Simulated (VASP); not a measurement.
# BaC2 (I4/mmm) in VASP: single point with r2SCAN

Aim: the single point of BaC2 with r2SCAN.

All numbers are computed with VASP 6.6.1; they aren't measurements. Logs are shortened: lines on timing, memory, paths and dates and some standing lists are left out, and cuts for length are marked.

### Step 1. The cell of the first run

The structure is tetragonal, space group I4/mmm (No. 139). Conventional cell: a = 4.407 Å, b = 4.407 Å, c = 7.269 Å, α = 90.00°, β = 90.00°, γ = 90.00°. Within 4.0 Å of Ba (site symmetry 4/mmm) lie 10 C at 3.00 to 3.18 Å. Within 1.7 Å of C (site symmetry 4mm) lie 1 C at 1.26 Å.

### Step 2. Single point, r2SCAN

File POSCAR:

```
BaC2
1.0
   -2.2035210000      2.2035210000      3.6344930000
    2.2035210000     -2.2035210000      3.6344930000
    2.2035210000      2.2035210000     -3.6344930000
Ba C
1 2
Direct
    0.0000000000      0.0000000000      0.0000000000
    0.5870080000      0.5870080000      0.0000000000
    0.4129920000      0.4129920000      0.0000000000
```

File INCAR.step1:

```
SYSTEM = BaC2
ALGO = Normal ; EDIFF = 1E-5
ENCUT = 660 ; GGA = PE
GGA_COMPAT = .False. ; ISMEAR = 0
LASPH = .True. ; LCHARG = .False.
LREAL = .False. ; LWAVE = .True.
NBANDS = 16 ; NELM = 120
PREC = Accurate ; SIGMA = 0.1
```

File INCAR.step2:

```
SYSTEM = BaC2
ALGO = Normal ; EDIFF = 1E-6
ENCUT = 660 ; GGA_COMPAT = .False.
ISIF = 2 ; ISMEAR = 0
ISTART = 1 ; LASPH = .True.
LCHARG = .True. ; LELF = .True.
LMIXTAU = .True. ; LREAL = .False.
LVHAR = .True. ; LWAVE = .False.
METAGGA = R2SCAN ; NBANDS = 16
NELM = 120 ; PREC = Accurate
SIGMA = 0.1
```

File KPOINTS:

```
k-points
0
Gamma
  6 6 6
  0 0 0
```

Potentials or basis: VASP PAW PBE potentials, release 64 (Ba_sv, C).

On the command line:

```console
cat potpaw_PBE.64/Ba_sv/POTCAR potpaw_PBE.64/C/POTCAR > POTCAR
cp INCAR.step1 INCAR
mpirun -np 1 vasp_std > vasp.out
cp INCAR.step2 INCAR
mpirun -np 1 vasp_std > vasp.out
```

OUTCAR:

```text
SYSTEM = BaC2
   EDIFF = 1E-6
   ENCUT = 660
   ISIF = 2
   ISMEAR = 0
   ISTART = 1
   LASPH = .True.
   LREAL = .False.
   METAGGA = R2SCAN
   NELM = 120
   PREC = Accurate

 ion  position               nearest neighbor table
   1  0.000  0.000  0.000-   2 3.00   3 3.00   2 3.18   3 3.18   2 3.18   2 3.18   2 3.18   3 3.18
                             3 3.18   3 3.18
   2  0.587  0.587  0.000-   3 1.26   1 3.00   1 3.18   1 3.18   1 3.18   1 3.18
   3  0.413  0.413  0.000-   2 1.26   1 3.00   1 3.18   1 3.18   1 3.18   1 3.18

  LATTYP: Found a body centered tetragonal cell.
 ALAT       =     4.4070420000
 C/A-ratio  =     1.6494024790

  Lattice vectors:

 A1 = (  -2.2035210000,   2.2035210000,   3.6344930000)
 A2 = (   2.2035210000,  -2.2035210000,   3.6344930000)
 A3 = (   2.2035210000,   2.2035210000,  -3.6344930000)

Analysis of symmetry for initial positions (statically):
=====================================================================
 Subroutine PRICEL returns:
 Original cell was already a primitive cell.

 Routine SETGRP: Setting up the symmetry group for a
 body centered tetragonal supercell.

 Subroutine GETGRP returns: Found 16 space group operations
 (whereof 16 operations were pure point group operations)
 out of a pool of 16 trial point group operations.

The static configuration has the point symmetry D_4h.

Analysis of symmetry for dynamics (positions and initial velocities):
=====================================================================
 Subroutine PRICEL returns:
 Original cell was already a primitive cell.

 Routine SETGRP: Setting up the symmetry group for a
 body centered tetragonal supercell.

 Subroutine GETGRP returns: Found 16 space group operations
 (whereof 16 operations were pure point group operations)
 out of a pool of 16 trial point group operations.

The dynamic configuration has the point symmetry D_4h.

 Subroutine INISYM returns: Found 16 space group operations
 (whereof 16 operations are pure point group operations),
 and found     1 'primitive' translations

----------------------------------------------------------------------------------------

                                     Primitive cell

  volume of cell :      70.5892

  direct lattice vectors                    reciprocal lattice vectors
    -2.203521000  2.203521000  3.634493000     0.000000000  0.226909569  0.137570770
[... 88 lines left out ...]
   EDIFF  = 0.1E-05   stopping-criterion for ELM
   LREAL  =      F    real-space projection
   EDIFFG = 0.1E-04   stopping-criterion for IOM
   NSW    =      0    number of steps for IOM
   IBRION =     -1    ionic relax: 0-MD 1-quasi-New 2-CG
   NFREE  =      0    steps in history (QN), initial steepest desc. (CG)
   ISIF   =      2    stress and relaxation
   ISYM   =      2    0-nonsym 1-usesym 2-fastsym
   POTIM  = 0.5000    time-step for ionic-motion
   TEBEG  =    0.0;   TEEND  =   0.0 temperature during run
   PSTRESS=    0.0 pullay stress
   NELECT =      18.0000    total number of electrons
   NUPDOWN=      -1.0000    fix difference up-down
   EMIN   =  10.00;   EMAX   =-10.00  energy-range for DOS
   EFERMI =   0.00;   METHOD = LEGACY
   ISMEAR =     0;   SIGMA  =   0.10  broadening in eV -4-tet -1-fermi 0-gaus
   EFERMI_NEDOS =   21; number of points for ismear=-14 and -15
   IALGO  =     38    algorithm
   IMIX   =      4    mixing-type and parameters
     AMIX     =   0.40;   BMIX     =  1.00
     AMIX_MAG =   1.60;   BMIX_MAG =  1.00
  volume/ion in A,a.u.               =      23.53       158.79
  Fermi-wavevector in a.u.,A,eV,Ry     =   1.038133  1.961787 14.663268  1.077720
  Thomas-Fermi vector in A             =   2.172603
   LORBIT       =      0    0 simple, 1 ext, 2 COOP (PROOUT), +10 PAW based schemes
   METAGGA = R2SCAN    functional components
   LHFCALC =     F    Hartree Fock is set to
   AEXX    =    0.0000 exact exchange contribution
   IVDW    =     0    specifies the selected vdW correction
   LEPSILON=     F    determine dielectric tensor
   LRPA    =     F    only Hartree local field effects (RPA)
 non-spin polarized calculation
 Gauss-broadening in eV      SIGMA  =   0.10
  energy-cutoff  :      660.00
  volume of cell :       70.59
 maximum number of plane-waves:      2735
   NGX = 21   NGY = 21   NGZ = 21

 number of electron      18.0000000 magnetization

 Free energy of the ion-electron system (eV)
  ---------------------------------------------------
  ext. energy  EPLUGINS =         0.00000000
  ---------------------------------------------------
  free energy    TOTEN  =       -46.52266994 eV

  energy without entropy =      -46.52266994  energy(sigma->0) =      -46.52266994

 E-fermi :   0.5722     XC(G=0):  -8.9350

 val. band max:        0.0616361889   @ k =   0.5000   0.0000   0.0000
 cond. band min:       2.0053520900   @ k =   0.5000   0.5000   0.0000
 fundamental gap:      1.9437159011
 Fermi energy:         0.5721597457

 k-point     1 :       0.0000    0.0000    0.0000
  band No.  band energies     occupation
      1     -26.6909      2.00000
      2     -12.7009      2.00000
      3     -11.3616      2.00000
      4     -11.3616      2.00000
      5     -11.2629      2.00000
      6      -2.7092      2.00000
[... 433 lines left out ...]
      3     -11.3943      2.00000
      4     -11.3899      2.00000
      5     -11.2116      2.00000
      6      -3.4927      2.00000
[... 8 lines left out ...]
     15       7.8742      0.00000
     16       8.6653      0.00000

 [... further k-points ...]

------------------------ aborting loop because EDIFF is reached ----------------------------------------

  FORCE on cell =-STRESS in cart. coord.  units (eV):
  Direction    XX          YY          ZZ          XY          YZ          ZX
  --------------------------------------------------------------------------------------
  -------------------------------------------------------------------------------------
  Total       -0.1779470     -0.1779470     -0.7512755      0.0000000      0.0000000      0.0000000
  in kB       -4.0388994     -4.0388994    -17.0518540      0.0000000      0.0000000      0.0000000
  external PRESSURE =      -8.3765509 kB  Pullay stress =       0.0000000 kB

 VOLUME and BASIS-vectors are now :
 -----------------------------------------------------------------------------
  energy-cutoff  :      660.00
  volume of cell :       70.59
      direct lattice vectors                 reciprocal lattice vectors
    -2.203521000  2.203521000  3.634493000     0.000000000  0.226909569  0.137570770
     2.203521000 -2.203521000  3.634493000     0.226909569  0.000000000  0.137570770
     2.203521000  2.203521000 -3.634493000     0.226909569  0.226909569  0.000000000

 POSITION                                       TOTAL-FORCE (eV/Angst)
 -----------------------------------------------------------------------------------
      0.00000      0.00000      0.00000         0.000000      0.000000      0.000000
      0.00000      0.00000      4.26695         0.000000      0.000000     -0.592947
      0.00000      0.00000      3.00203        -0.000000     -0.000000      0.592947
 -----------------------------------------------------------------------------------
    total drift:                               -0.000000     -0.000000      0.000000

  FREE ENERGIE OF THE ION-ELECTRON SYSTEM (eV)
  ---------------------------------------------------
  free  energy   TOTEN  =       -46.5226699359 eV

  energy  without entropy=      -46.5226699359  energy(sigma->0) =      -46.52266994
```

OUTCAR.step1:

```text
SYSTEM = BaC2
   EDIFF = 1E-5
   ENCUT = 660
   GGA = PE
   ISMEAR = 0
   LASPH = .True.
   LREAL = .False.
   NELM = 120
[... 680 lines left out ...]
      0.00000      0.00000      0.00000         0.000000      0.000000      0.000000
      0.00000      0.00000      4.26695         0.000000      0.000000     -0.027489
      0.00000      0.00000      3.00203        -0.000000     -0.000000      0.027489
 -----------------------------------------------------------------------------------
    total drift:                               -0.000000     -0.000000      0.000000

  FREE ENERGIE OF THE ION-ELECTRON SYSTEM (eV)
  ---------------------------------------------------
  free  energy   TOTEN  =       -20.0854668504 eV

  energy  without entropy=      -20.0854668504  energy(sigma->0) =      -20.08546685
```

Run time: 4.2 min. Hardware: 1 thread of Intel Xeon 8481C, shared host; peak memory 0.28 GiB.

Results:

- Free energy: -46.5227 eV
- Pressure: -0.8 GPa
- Largest force: 0.593 eV/Å
- Band gap on the k mesh: 1.94 eV (least direct gap 2.63 eV)

Forces on the atoms (eV/Å):
```
Ba   0.000  0.000  0.000
C    0.000  0.000 -0.593
C    0.000  0.000  0.593
```

Levels at points of the mesh, in eV from the valence-band top:
```csv
k point,band 5,band 6,band 7,band 8,band 9,band 10,band 11,band 12,band 13,band 14
"(0.00, 0.00, 0.00)",-11.32,-2.77,-1.62,-0.72,-0.72,3.69,3.69,4.33,5.41,6.60
"(0.50, 0.00, 0.00)",-10.95,-3.64,-1.85,-1.51,0.00,5.18,5.89,6.20,6.64,6.93
"(0.50, 0.50, 0.00)",-11.45,-2.90,-1.11,-0.77,-0.68,1.94,6.06,7.05,8.43,8.68
"(0.50, 0.50, 0.50)",-11.51,-3.18,-0.87,-0.87,-0.20,3.23,6.75,7.00,7.00,7.23
```

Caveat: the PAW data sets were made with another functional, which shifts forces and pressure a little; spin-orbit coupling is left out, which moves the levels of the heavy elements. A k mesh can miss the band edges.
